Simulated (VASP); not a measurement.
# NbIn2Se2 in VASP: reference runs

Reference runs on NbIn2Se2: the cell as given.

Program: VASP 6.6.1. These are calculated values, not measurements. Logs are shortened: lines on timing, memory, paths and dates and some standing lists are left out, and cuts for length are marked.

### 1 The cell of the first run

The cell holds a slab with vacuum, 5 atoms: a = 3.460 Å, b = 3.460 Å, c = 24.308 Å, α = 90.00°, β = 90.00°, γ = 120.00°.

### 2 Single point, PBE (the (0 0 1) slab of NbInSe2, cut from the database cell, not relaxed)

File INCAR:

```
SYSTEM = NbIn2Se2
PREC     = Accurate       ! precision mode
ENCUT    = 520            ! plane-wave cutoff, eV
EDIFF    = 1E-7           ! SCF threshold, eV
ISMEAR   = -1             ! smearing method
SIGMA    = 0.05           ! smearing width, eV
LREAL    = .False.        ! projectors in reciprocal space
LASPH    = .True.         ! aspherical terms in the spheres
NELM     = 60             ! most SCF steps
ALGO     = Normal         ! electronic algorithm
ISIF     = 2              ! what is computed and relaxed
LWAVE    = .False.        ! write WAVECAR
LCHARG   = .False.        ! write CHGCAR
LDIPOL   = .True.       
IDIPOL   = 3            
DIPOL    = 0.5 0.5 0.500
GGA      = PE             ! functional
NBANDS   = 34             ! bands
```

File KPOINTS:

```
regular mesh
0
Gamma
  9 9 1
  0 0 0
```

File POSCAR:

```
NbIn2Se2
1.0
    3.4598176365      0.0000000000      0.0000000000
   -1.7299088182      2.9962899657      0.0000000000
    0.0000000000      0.0000000000     24.3075699500
In Se Nb
2 2 1
Direct
    0.6666666700      0.3333333400      0.3085458569
    0.6666666700      0.3333333400      0.6914541431
    0.6666666700      0.3333333400      0.4314485039
    0.6666666700      0.3333333400      0.5685514961
    0.0000000000      0.0000000000      0.5000000000
```

Potentials or basis: VASP PAW PBE potentials, release 64 (In_d, Se, Nb_sv).

The run is started by

```sh
cat potpaw_PBE.64/In_d/POTCAR potpaw_PBE.64/Se/POTCAR potpaw_PBE.64/Nb_sv/POTCAR > POTCAR
mpirun -np 1 vasp_std > vasp.out
```

OUTCAR:

```text
SYSTEM = NbIn2Se2
   PREC = Accurate
   ENCUT = 520
   EDIFF = 1E-7
   ISMEAR = -1
   LREAL = .False.
   LASPH = .True.
   NELM = 60
   ISIF = 2
   GGA = PE

 ion  position               nearest neighbor table
   1  0.667  0.333  0.309-   3 2.99
   2  0.667  0.333  0.691-   4 2.99
   3  0.667  0.333  0.431-   5 2.60   5 2.60   5 2.60   1 2.99
   4  0.667  0.333  0.569-   5 2.60   5 2.60   5 2.60   2 2.99
   5  0.000  0.000  0.500-   3 2.60   4 2.60   3 2.60   4 2.60   3 2.60   4 2.60

  LATTYP: Found a hexagonal cell.
 ALAT       =     3.4598176365
 C/A-ratio  =     7.0256795311

  Lattice vectors:

 A1 = (   3.4598176365,   0.0000000000,   0.0000000000)
 A2 = (  -1.7299088182,   2.9962899657,   0.0000000000)
 A3 = (   0.0000000000,   0.0000000000,  24.3075699500)

Analysis of symmetry for initial positions (statically):
=====================================================================
 Subroutine PRICEL returns:
 Original cell was already a primitive cell.

 Routine SETGRP: Setting up the symmetry group for a
 hexagonal supercell.

 Subroutine GETGRP returns: Found 12 space group operations
 (whereof 12 operations were pure point group operations)
 out of a pool of 24 trial point group operations.

The static configuration has the point symmetry D_3h.

Analysis of symmetry for dynamics (positions and initial velocities):
=====================================================================
 Subroutine PRICEL returns:
 Original cell was already a primitive cell.

 Routine SETGRP: Setting up the symmetry group for a
 hexagonal supercell.

 Subroutine GETGRP returns: Found 12 space group operations
 (whereof 12 operations were pure point group operations)
 out of a pool of 24 trial point group operations.

The dynamic configuration has the point symmetry D_3h.

 Subroutine INISYM returns: Found 12 space group operations
 (whereof 12 operations are pure point group operations),
 and found     1 'primitive' translations

----------------------------------------------------------------------------------------

                                     Primitive cell

  volume of cell :     251.9873

  direct lattice vectors                    reciprocal lattice vectors
     3.459817636  0.000000000  0.000000000     0.289032575  0.166873035  0.000000000
    -1.729908818  2.996289966  0.000000000     0.000000000  0.333746070  0.000000000
     0.000000000  0.000000000 24.307569950     0.000000000  0.000000000  0.041139448

  length of vectors
     3.459817636  3.459817637 24.307569950     0.333746070  0.333746070  0.041139448

  position of ions in fractional coordinates (direct lattice)
     0.666666670  0.333333340  0.308545857
     0.666666670  0.333333340  0.691454143
     0.666666670  0.333333340  0.431448504
     0.666666670  0.333333340  0.568551496
     0.000000000  0.000000000  0.500000000

  ion indices of the primitive-cell ions
   primitive index   ion index
                 1           1
                 2           2
                 3           3
                 4           4
                 5           5

----------------------------------------------------------------------------------------

 KPOINTS: regular mesh

Automatic generation of k-mesh.
 Grid dimensions read from file:
 generate k-points for:    9    9    1

 Generating k-lattice:

  Cartesian coordinates                     Fractional coordinates (reciprocal lattice)
     0.032114731  0.018541448  0.000000000     0.111111111  0.000000000  0.000000000
     0.000000000  0.037082897  0.000000000     0.000000000  0.111111111  0.000000000
     0.000000000  0.000000000  0.041139448     0.000000000  0.000000000  1.000000000

  Length of vectors
     0.037082897  0.037082897  0.041139448

  Shift w.r.t. Gamma in fractional coordinates (k-lattice)
     0.000000000  0.000000000  0.000000000

 Subroutine IBZKPT returns following result:
 ===========================================

 Found     12 irreducible k-points:

 Following reciprocal coordinates:
            Coordinates               Weight
  0.000000  0.000000  0.000000      1.000000
  0.111111  0.000000  0.000000      6.000000
  0.222222  0.000000  0.000000      6.000000
  0.333333  0.000000  0.000000      6.000000
  0.444444  0.000000  0.000000      6.000000
  0.111111  0.111111  0.000000      6.000000
  0.222222  0.111111  0.000000     12.000000
  0.333333  0.111111  0.000000     12.000000
  0.444444  0.111111  0.000000      6.000000
  0.222222  0.222222  0.000000      6.000000
  0.333333  0.222222  0.000000     12.000000
  0.333333  0.333333  0.000000      2.000000
   k-points           NKPTS =     12   k-points in BZ     NKDIM =     12   number of bands    NBANDS=     34
   number of dos      NEDOS =    301   number of ions     NIONS =      5
   total plane-waves  NPLWV = 150528
   dimension x,y,z NGX =    28 NGY =   28 NGZ =  192
   dimension x,y,z NGXF=    56 NGYF=   56 NGZF=  384
   ions per type =               2   2   1
   NGX,Y,Z   is equivalent  to a cutoff of  13.45, 13.45, 13.13 a.u.
   NGXF,Y,Z  is equivalent  to a cutoff of  26.91, 26.91, 26.26 a.u.
 SYSTEM =  NbIn2Se2
   PREC   = accura    normal or accurate (medium, high low for compatibility)
   ISTART =      0    job   : 0-new  1-cont  2-samecut
   ICHARG =      2    charge: 1-file 2-atom 10-const
   ISPIN  =      1    spin polarized calculation?
   LNONCOLLINEAR =      F non collinear calculations
   LSORBIT =      F    spin-orbit coupling
   LASPH  =      T    aspherical Exc in radial PAW
   ENCUT  =  520.0 eV  38.22 Ry    6.18 a.u.   6.43  6.43 45.20*2*pi/ulx,y,z
   NELM   =     60;   NELMIN=  2; NELMDL= -5     # of ELM steps
   EDIFF  = 0.1E-06   stopping-criterion for ELM
   LREAL  =      F    real-space projection
   EDIFFG = 0.1E-05   stopping-criterion for IOM
   NSW    =      0    number of steps for IOM
   IBRION =     -1    ionic relax: 0-MD 1-quasi-New 2-CG
   NFREE  =      0    steps in history (QN), initial steepest desc. (CG)
   ISIF   =      2    stress and relaxation
   ISYM   =      2    0-nonsym 1-usesym 2-fastsym
   POTIM  = 0.5000    time-step for ionic-motion
   TEBEG  =    0.0;   TEEND  =   0.0 temperature during run
   PSTRESS=    0.0 pullay stress
   NELECT =      51.0000    total number of electrons
   NUPDOWN=      -1.0000    fix difference up-down
   EMIN   =  10.00;   EMAX   =-10.00  energy-range for DOS
   EFERMI =   0.00;   METHOD = LEGACY
   ISMEAR =    -1;   SIGMA  =   0.05  broadening in eV -4-tet -1-fermi 0-gaus
   EFERMI_NEDOS =   21; number of points for ismear=-14 and -15
   IALGO  =     38    algorithm
   IMIX   =      4    mixing-type and parameters
     AMIX     =   0.40;   BMIX     =  1.00
     AMIX_MAG =   1.60;   BMIX_MAG =  1.00
  volume/ion in A,a.u.               =      50.40       340.10
  Fermi-wavevector in a.u.,A,eV,Ry     =   0.961181  1.816369 12.570010  0.923870
  Thomas-Fermi vector in A             =   2.090531
   LORBIT       =      0    0 simple, 1 ext, 2 COOP (PROOUT), +10 PAW based schemes
   GGA     = PE    functional components
   LHFCALC =     F    Hartree Fock is set to
   AEXX    =    0.0000 exact exchange contribution
   IVDW    =     0    specifies the selected vdW correction
   LEPSILON=     F    determine dielectric tensor
   LRPA    =     F    only Hartree local field effects (RPA)
 non-spin polarized calculation
  energy-cutoff  :      520.00
  volume of cell :      251.99
 maximum number of plane-waves:      6835
 NGX is ok and might be reduce to    28
   NGX = 13   NGY = 13   NGZ = 91

 dipolmoment           0.000000      0.000000     -0.000000 electrons x Angstroem

 number of electron      50.9999999 magnetization

 dipolmoment           0.000000      0.000000      0.000000 electrons x Angstroem

 Free energy of the ion-electron system (eV)
  ---------------------------------------------------
  ext. energy  EPLUGINS =         0.00000000
  ---------------------------------------------------
  free energy    TOTEN  =       -24.90342923 eV

  energy without entropy =      -24.88998351  energy(sigma->0) =      -24.89670637

 E-fermi :   1.3348     XC(G=0):  -5.5474

 val. band max:        1.3133995973   @ k =   0.3333   0.3333   0.0000
 cond. band min:       1.3905491106   @ k =   0.3333   0.2222   0.0000
 fundamental gap:      0.0771495133
 Fermi energy:         1.3348114227

 k-point     1 :       0.0000    0.0000    0.0000
  band No.  band energies     occupation
      1     -53.7959      2.00000
      2     -29.8940      2.00000
      3     -29.7775      2.00000
      4     -29.7775      2.00000
      5     -13.4274      2.00000
      6     -13.3942      2.00000
[... 26 lines left out ...]
     33       5.0644      0.00000
     34       5.8106      0.00000

 k-point     2 :       0.1111    0.0000    0.0000
  band No.  band energies     occupation
      1     -53.7934      2.00000
      2     -29.8871      2.00000
      3     -29.8087      2.00000
      4     -29.7844      2.00000
      5     -13.4027      2.00000
      6     -13.3789      2.00000
[... 26 lines left out ...]
     33       5.2901      0.00000
     34       6.2029      0.00000

 k-point     3 :       0.2222    0.0000    0.0000
  band No.  band energies     occupation
      1     -53.7868      2.00000
      2     -29.8868      2.00000
      3     -29.8693      2.00000
      4     -29.8020      2.00000
      5     -13.3660      2.00000
      6     -13.3584      2.00000
[... 26 lines left out ...]
     33       5.4167      0.00000
     34       5.4669      0.00000

 k-point     4 :       0.3333    0.0000    0.0000
  band No.  band energies     occupation
      1     -53.7794      2.00000
      2     -29.9742      2.00000
      3     -29.8491      2.00000
      4     -29.8219      2.00000
      5     -13.3703      2.00000
      6     -13.3692      2.00000
[... 26 lines left out ...]
     33       4.9880      0.00000
     34       6.4047      0.00000

 k-point     5 :       0.4444    0.0000    0.0000
  band No.  band energies     occupation
      1     -53.7745      2.00000
      2     -30.0304      2.00000
      3     -29.8359      2.00000
      4     -29.8348      2.00000
      5     -13.3842      2.00000
      6     -13.3839      2.00000
[... 26 lines left out ...]
     33       5.5620      0.00000
     34       6.1078      0.00000

 k-point     6 :       0.1111    0.1111    0.0000
  band No.  band energies     occupation
      1     -53.7888      2.00000
      2     -29.8747      2.00000
      3     -29.8606      2.00000
      4     -29.7994      2.00000
      5     -13.3672      2.00000
      6     -13.3539      2.00000
[... 26 lines left out ...]
     33       5.7125      0.00000
     34       6.4692      0.00000

 k-point     7 :       0.2222    0.1111    0.0000
  band No.  band energies     occupation
      1     -53.7818      2.00000
      2     -29.9370      2.00000
      3     -29.8557      2.00000
      4     -29.8245      2.00000
      5     -13.3409      2.00000
      6     -13.3378      2.00000
[... 26 lines left out ...]
     33       5.1482      0.00000
     34       6.0504      0.00000

 k-point     8 :       0.3333    0.1111    0.0000
  band No.  band energies     occupation
      1     -53.7757      2.00000
      2     -30.0028      2.00000
      3     -29.8468      2.00000
      4     -29.8390      2.00000
      5     -13.3518      2.00000
      6     -13.3514      2.00000
[... 26 lines left out ...]
     33       5.4947      0.00000
     34       5.5430      0.00000

 k-point     9 :       0.4444    0.1111    0.0000
  band No.  band energies     occupation
      1     -53.7732      2.00000
      2     -30.0285      2.00000
      3     -29.8556      2.00000
      4     -29.8324      2.00000
      5     -13.3589      2.00000
      6     -13.3587      2.00000
[... 26 lines left out ...]
     33       5.2678      0.00000
     34       5.6710      0.00000

 k-point    10 :       0.2222    0.2222    0.0000
  band No.  band energies     occupation
      1     -53.7761      2.00000
      2     -29.9795      2.00000
      3     -29.8641      2.00000
      4     -29.8402      2.00000
      5     -13.2887      2.00000
      6     -13.2869      2.00000
[... 26 lines left out ...]
     33       4.6763      0.00000
     34       4.8307      0.00000

 k-point    11 :       0.3333    0.2222    0.0000
  band No.  band energies     occupation
      1     -53.7724      2.00000
      2     -30.0003      2.00000
      3     -29.8968      2.00000
      4     -29.8301      2.00000
      5     -13.2889      2.00000
      6     -13.2887      2.00000
[... 26 lines left out ...]
     33       4.7503      0.00000
     34       5.5016      0.00000

 k-point    12 :       0.3333    0.3333    0.0000
  band No.  band energies     occupation
      1     -53.7711      2.00000
      2     -29.9781      2.00000
      3     -29.9379      2.00000
      4     -29.8266      2.00000
      5     -13.2636      2.00000
      6     -13.2636      2.00000
[... 26 lines left out ...]
     33       4.7897      0.00000
     34       6.1766      0.00000

------------------------ aborting loop because EDIFF is reached ----------------------------------------

 vacuum level on the upper side and lower side of the slab       (xc-potential included)        -0.145        -0.145

  FORCE on cell =-STRESS in cart. coord.  units (eV):
  Direction    XX          YY          ZZ          XY          YZ          ZX
  --------------------------------------------------------------------------------------
  -------------------------------------------------------------------------------------
  Total       -0.5751766     -0.5751766     -1.2129798     -0.0000000      0.0000000      0.0000000
  in kB       -3.6570695     -3.6570695     -7.7123293     -0.0000000      0.0000000      0.0000000
  external PRESSURE =      -5.0088227 kB  Pullay stress =       0.0000000 kB

 VOLUME and BASIS-vectors are now :
 -----------------------------------------------------------------------------
  energy-cutoff  :      520.00
  volume of cell :      251.99
      direct lattice vectors                 reciprocal lattice vectors
     3.459817636  0.000000000  0.000000000     0.289032575  0.166873035  0.000000000
    -1.729908818  2.996289966  0.000000000     0.000000000  0.333746070  0.000000000
     0.000000000  0.000000000 24.307569950     0.000000000  0.000000000  0.041139448

 POSITION                                       TOTAL-FORCE (eV/Angst)
 -----------------------------------------------------------------------------------
      1.72991      0.99876      7.50000         0.000000      0.000000      0.204511
      1.72991      0.99876     16.80757        -0.000000      0.000000     -0.204511
      1.72991      0.99876     10.48746         0.000000     -0.000000     -0.216516
      1.72991      0.99876     13.82011         0.000000     -0.000000      0.216516
      0.00000      0.00000     12.15378         0.000000      0.000000      0.000000
 -----------------------------------------------------------------------------------
    total drift:                                0.000001     -0.000031      0.000000

  FREE ENERGIE OF THE ION-ELECTRON SYSTEM (eV)
  ---------------------------------------------------
  free  energy   TOTEN  =       -24.9034292268 eV

  energy  without entropy=      -24.8899835071  energy(sigma->0) =      -24.89670637

 vacuum level on the upper side and lower side of the slab         4.691         4.691
```

Wall time 2.6 min (1 thread of Intel Xeon Platinum 8375C at 2.90GHz (Ice Lake), shared host); peak memory 0.43 GiB.

Results:

- Free energy: -24.9034 eV
- Largest force: 0.217 eV/Å
- Band gap on the k mesh: none (metal or under the smearing width)

Forces in eV/Å, atoms in the order of the input:
```
In   0.000  0.000  0.205
In   0.000  0.000 -0.205
Se   0.000  0.000 -0.217
Se   0.000  0.000  0.217
Nb   0.000  0.000  0.000
```
